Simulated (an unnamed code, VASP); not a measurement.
# Cross-check of ScIr3C between VASP and the unnamed code, part 2 of 3

One calculation is typed for both programs; each brings its own data sets. How far apart do they land? The cell is taken from a series of runs on this material, whose earlier steps may have relaxed, scaled, displaced or heated it; both programs get it as it stands.

VASP 6.6.1 and the unnamed code.

So far: The structure; VASP: zone-centre phonons, PBEsol.

### 2. VASP: zone-centre phonons, PBEsol (continued)

Level of this step: PBEsol; plane waves and PAW (Sc_sv, Ir, C) (VASP).

OUTCAR, selected parts (step 2):

```text
ion  position               nearest neighbor table
   1  0.000  0.000  0.143-   3 2.33   2 2.84   4 2.84   4 2.84   2 2.84
   2  0.500  0.000  0.808-   5 1.98   5 1.98   3 2.63   3 2.63   4 2.78   4 2.78   4 2.78   4 2.78
                             1 2.84   1 2.84
   3  0.000  0.000  0.522-   1 2.33   2 2.63   4 2.63   4 2.63   2 2.63
   4  0.000  0.500  0.808-   5 1.98   5 1.98   3 2.63   3 2.63   2 2.78   2 2.78   2 2.78   2 2.78
                             1 2.84   1 2.84
   5  0.500  0.500  0.844-   2 1.98   4 1.98   2 1.98   4 1.98

  LATTYP: Found a simple tetragonal cell.
 ALAT       =     3.9281442248
 C/A-ratio  =     1.5631150090

 Subroutine GETGRP returns: Found  8 space group operations
 (whereof  8 operations were pure point group operations)

The static configuration has the point symmetry C_4v.

 Found     84 irreducible k-points:

   k-points           NKPTS =     84   k-points in BZ     NKDIM =     84   number of bands    NBANDS=     27

   dimension x,y,z NGX =    32 NGY =   32 NGZ =   50
   dimension x,y,z NGXF=    64 NGYF=   64 NGZF=  100

   ENCUT  =  600.0 eV  44.10 Ry    6.64 a.u.   7.85  7.85 12.26*2*pi/ulx,y,z

   NELECT =      42.0000    total number of electrons

 k-points in reciprocal lattice and weights: Automatic mesh
   0.00000000  0.00000000  0.00000000       0.002
   0.10000000  0.00000000  0.00000000       0.007
   0.20000000  0.00000000  0.00000000       0.007
   0.30000000  0.00000000  0.00000000       0.007
   0.40000000  0.00000000  0.00000000       0.007
   0.50000000  0.00000000  0.00000000       0.003
   0.10000000  0.10000000  0.00000000       0.007
   0.20000000  0.10000000  0.00000000       0.013
   0.30000000  0.10000000  0.00000000       0.013
[...]
0.50000000  0.10000000  0.50000000       0.007
[...]
POSITION                                       TOTAL-FORCE (eV/Angst)
 -----------------------------------------------------------------------------------
      0.00000      0.00000      0.87645         0.000000     -0.000000     -0.148440
      1.96407      0.00000      4.95914         0.000000     -0.000000     -0.015205
      0.00000      0.00000      3.20273         0.000000     -0.000000      0.104505
      0.00000      1.96407      4.95914         0.000000     -0.000000     -0.015205
      1.96407      1.96407      5.18052         0.000000      0.000000      0.074344
 -----------------------------------------------------------------------------------
    total drift:                                0.000000      0.000000     -0.000102

 Eigenvectors and eigenvalues of the dynamical matrix
 ----------------------------------------------------

   1 f  =   18.678142 THz   117.358225 2PiTHz  623.035741 cm-1    77.246552 meV
             X         Y         Z           dx          dy          dz
      0.000000  0.000000  0.876453    -0.000375   -0.004464   -0.000000
      1.964072  0.000000  4.959143     0.000961   -0.246771    0.000000
      0.000000  0.000000  3.202730    -0.000315   -0.003760    0.000000
      0.000000  1.964072  4.959143    -0.020704    0.011448    0.000000
      1.964072  1.964072  5.180518     0.080996    0.965375   -0.000000

   2 f  =   18.678142 THz   117.358225 2PiTHz  623.035741 cm-1    77.246552 meV
             X         Y         Z           dx          dy          dz
      0.000000  0.000000  0.876453    -0.004464    0.000375    0.000000
      1.964072  0.000000  4.959143     0.011448    0.020704    0.000000
      0.000000  0.000000  3.202730    -0.003760    0.000315    0.000000
      0.000000  1.964072  4.959143    -0.246771   -0.000961   -0.000000
      1.964072  1.964072  5.180518     0.965375   -0.080996    0.000000

   3 f  =    8.397133 THz    52.760742 2PiTHz  280.098205 cm-1    34.727736 meV
             X         Y         Z           dx          dy          dz
      0.000000  0.000000  0.876453    -0.000000   -0.000000    0.898862
      1.964072  0.000000  4.959143     0.000000   -0.000000   -0.096647
      0.000000  0.000000  3.202730    -0.000000   -0.000000   -0.310647
      0.000000  1.964072  4.959143    -0.000000    0.000000   -0.096647
      1.964072  1.964072  5.180518     0.000000    0.000000    0.277245

   4 f  =    6.530929 THz    41.035038 2PiTHz  217.848345 cm-1    27.009740 meV
             X         Y         Z           dx          dy          dz
      0.000000  0.000000  0.876453     0.000000    0.000000   -0.304955
      1.964072  0.000000  4.959143    -0.000000    0.000000   -0.040834
      0.000000  0.000000  3.202730     0.000000    0.000000   -0.008615
      0.000000  1.964072  4.959143     0.000000   -0.000000   -0.040834
      1.964072  1.964072  5.180518    -0.000000    0.000000    0.950575

   5 f  =    4.898627 THz    30.778983 2PiTHz  163.400619 cm-1    20.259086 meV
             X         Y         Z           dx          dy          dz
      0.000000  0.000000  0.876453     0.000000    0.000000   -0.167719
      1.964072  0.000000  4.959143    -0.000000    0.000000    0.430843
      0.000000  0.000000  3.202730     0.000000    0.000000   -0.774630
      0.000000  1.964072  4.959143     0.000000   -0.000000    0.430843
      1.964072  1.964072  5.180518     0.000000    0.000000   -0.023811

   6 f  =    4.589538 THz    28.836918 2PiTHz  153.090512 cm-1    18.980796 meV
             X         Y         Z           dx          dy          dz
      0.000000  0.000000  0.876453    -0.063795    0.225078    0.000000
      1.964072  0.000000  4.959143     0.224337    0.226874    0.000000
      0.000000  0.000000  3.202730    -0.124238    0.438327   -0.000000
      0.000000  1.964072  4.959143    -0.064304   -0.791491   -0.000000
      1.964072  1.964072  5.180518    -0.019877    0.070128   -0.000000

   7 f  =    4.589538 THz    28.836918 2PiTHz  153.090512 cm-1    18.980796 meV
             X         Y         Z           dx          dy          dz
      0.000000  0.000000  0.876453     0.225078    0.063795    0.000000
      1.964072  0.000000  4.959143    -0.791491    0.064304   -0.000000
      0.000000  0.000000  3.202730     0.438327    0.124238    0.000000
      0.000000  1.964072  4.959143     0.226874   -0.224337    0.000000
      1.964072  1.964072  5.180518     0.070128    0.019877   -0.000000

   8 f  =    3.347765 THz    21.034630 2PiTHz  111.669432 cm-1    13.845239 meV
             X         Y         Z           dx          dy          dz
      0.000000  0.000000  0.876453     0.000000    0.000000   -0.000000
      1.964072  0.000000  4.959143    -0.000000    0.000000    0.707107
      0.000000  0.000000  3.202730     0.000000   -0.000000   -0.000000
      0.000000  1.964072  4.959143     0.000000   -0.000000   -0.707107
      1.964072  1.964072  5.180518     0.000000   -0.000000   -0.000000

   9 f  =    2.637601 THz    16.572536 2PiTHz   87.980902 cm-1    10.908237 meV
             X         Y         Z           dx          dy          dz
      0.000000  0.000000  0.876453     0.698116   -0.438883   -0.000000
      1.964072  0.000000  4.959143    -0.015753   -0.081406   -0.000000
      0.000000  0.000000  3.202730    -0.459503    0.288875   -0.000000
      0.000000  1.964072  4.959143     0.129490    0.009903   -0.000000
      1.964072  1.964072  5.180518     0.034726   -0.021831   -0.000000

  10 f  =    2.637601 THz    16.572536 2PiTHz   87.980902 cm-1    10.908237 meV
             X         Y         Z           dx          dy          dz
      0.000000  0.000000  0.876453     0.438883    0.698116    0.000000
      1.964072  0.000000  4.959143    -0.009903    0.129490   -0.000000
      0.000000  0.000000  3.202730    -0.288875   -0.459503    0.000000
      0.000000  1.964072  4.959143     0.081406   -0.015753    0.000000
      1.964072  1.964072  5.180518     0.021831    0.034726   -0.000000

  11 f  =    1.252987 THz     7.872751 2PiTHz   41.795153 cm-1     5.181936 meV
             X         Y         Z           dx          dy          dz
      0.000000  0.000000  0.876453    -0.288157   -0.333822    0.000000
      1.964072  0.000000  4.959143    -0.090822    0.564637   -0.000000
      0.000000  0.000000  3.202730    -0.288017   -0.333660    0.000000
      0.000000  1.964072  4.959143     0.487398   -0.105215    0.000000
      1.964072  1.964072  5.180518     0.123212    0.142738   -0.000000

  12 f  =    1.252987 THz     7.872751 2PiTHz   41.795153 cm-1     5.181936 meV
             X         Y         Z           dx          dy          dz
      0.000000  0.000000  0.876453     0.333822   -0.288157    0.000000
      1.964072  0.000000  4.959143     0.105215    0.487398    0.000000
      0.000000  0.000000  3.202730     0.333660   -0.288017    0.000000
      0.000000  1.964072  4.959143    -0.564637   -0.090822    0.000000
      1.964072  1.964072  5.180518    -0.142738    0.123212    0.000000

  13 f/i=    0.000596 THz     0.003744 2PiTHz    0.019876 cm-1     0.002464 meV
             X         Y         Z           dx          dy          dz
      0.000000  0.000000  0.876453     0.000000   -0.000000   -0.266310
      1.964072  0.000000  4.959143     0.000000   -0.000000   -0.550787
      0.000000  0.000000  3.202730     0.000000   -0.000000   -0.550792
      0.000000  1.964072  4.959143     0.000000   -0.000000   -0.550787
      1.964072  1.964072  5.180518     0.000000   -0.000000   -0.137748

  14 f/i=    0.001221 THz     0.007669 2PiTHz    0.040715 cm-1     0.005048 meV
             X         Y         Z           dx          dy          dz
      0.000000  0.000000  0.876453     0.202905   -0.172112    0.000000
      1.964072  0.000000  4.959143     0.420067   -0.356249    0.000000
      0.000000  0.000000  3.202730     0.420156   -0.356393    0.000000
      0.000000  1.964072  4.959143     0.419987   -0.356317    0.000000
      1.964072  1.964072  5.180518     0.104951   -0.089023    0.000000

  15 f/i=    0.001221 THz     0.007669 2PiTHz    0.040715 cm-1     0.005048 meV
             X         Y         Z           dx          dy          dz
      0.000000  0.000000  0.876453     0.172112    0.202905   -0.000000
      1.964072  0.000000  4.959143     0.356317    0.419987   -0.000000
      0.000000  0.000000  3.202730     0.356393    0.420156   -0.000000
      0.000000  1.964072  4.959143     0.356249    0.420067   -0.000000
      1.964072  1.964072  5.180518     0.089023    0.104951   -0.000000

 ELASTIC MODULI CONTR FROM IONIC RELAXATION (kBar)
 Direction    XX          YY          ZZ          XY          YZ          ZX
 --------------------------------------------------------------------------------
 XX        -848.2027   -678.7267   -186.4665      0.0000      0.0000     -0.0000
 YY        -678.7267   -848.2027   -186.4665      0.0000     -0.0000     -0.0000
 ZZ        -186.4665   -186.4665    -53.5402      0.0000     -0.0000     -0.0000
 XY           0.0000      0.0000      0.0000      0.0000      0.0000      0.0000
 YZ           0.0000     -0.0000     -0.0000      0.0000  -1003.2389     -0.0000
 ZX          -0.0000     -0.0000     -0.0000      0.0000     -0.0000   -899.9469
 --------------------------------------------------------------------------------
```

(Continued in part 3 of 3.)

[Lines on the potential files, build, host, timing and source positions are cut from VASP's logs without a mark.]

[Logs are printed without paths, hosts, clocks, repeated set-up lines and the standing remarks that a program may print on its own settings, such as how far it seeks lower states.]

[Hosts, paths, dates, database ids (printed as entryN), source tags and the programs' standing remarks are cut or masked in the printed files.]

[VASP runs that did not converge can be left out without a line of their own.]
